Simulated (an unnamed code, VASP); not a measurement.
# InBi: VASP beside the unnamed code

```
In Bi
1.0
     0.00000    3.38354    3.38354
     3.38354    0.00000    3.38354
     3.38354    3.38354    0.00000
In Bi
1 1
Direct
  0.00000 0.00000 0.00000
  0.25000 0.25000 0.25000
```

Alike in both runs: task electric field gradients; functional PBEsol; k mesh 9 × 9 × 9; occupations fermi-dirac, width 0.05 eV; non-collinear spin, spin-orbit coupling.

|  | VASP | unnamed code |
| --- | --- | --- |
| version | VASP 6.6.1 | unnamed code |
| potentials or method | VASP PAW PBE potentials, release 64 (In_d, Bi_d) | plane-wave PAW |
| plane-wave cutoff (eV) | 400 | 420 |
| valence electrons in the cell | 28 | 28 |

The unnamed code gave:

| Quantity | Value |
| --- | --- |
| pressure (GPa) | -0.1 |

Problem. Estimate VASP's values.

Solution. Pressure (GPa): -0.2.

VASP's potentials were made for PBE, not for PBEsol, and the unnamed code warns of the same on its side.

Cost of the runs:

|  | VASP | unnamed code |
| --- | --- | --- |
| wall time | not given | 6.4 s |
| run on | 1 core | 2 threads |
| processor | Intel Xeon 8259CL | Intel Xeon Platinum 8559C (Emerald Rapids) |
| launch command | `mpirun -np 1 vasp_ncl > vasp.out` | `dft run input.yaml --threads 2 --pin off --max-ram 5120MiB --backend cpu --events-out ev --progress --plain --runs-dir out` |

Each time is that of a single run on a host shared with other jobs, which can slow it. A time includes anything else that the run computed. The unnamed code was a development build.
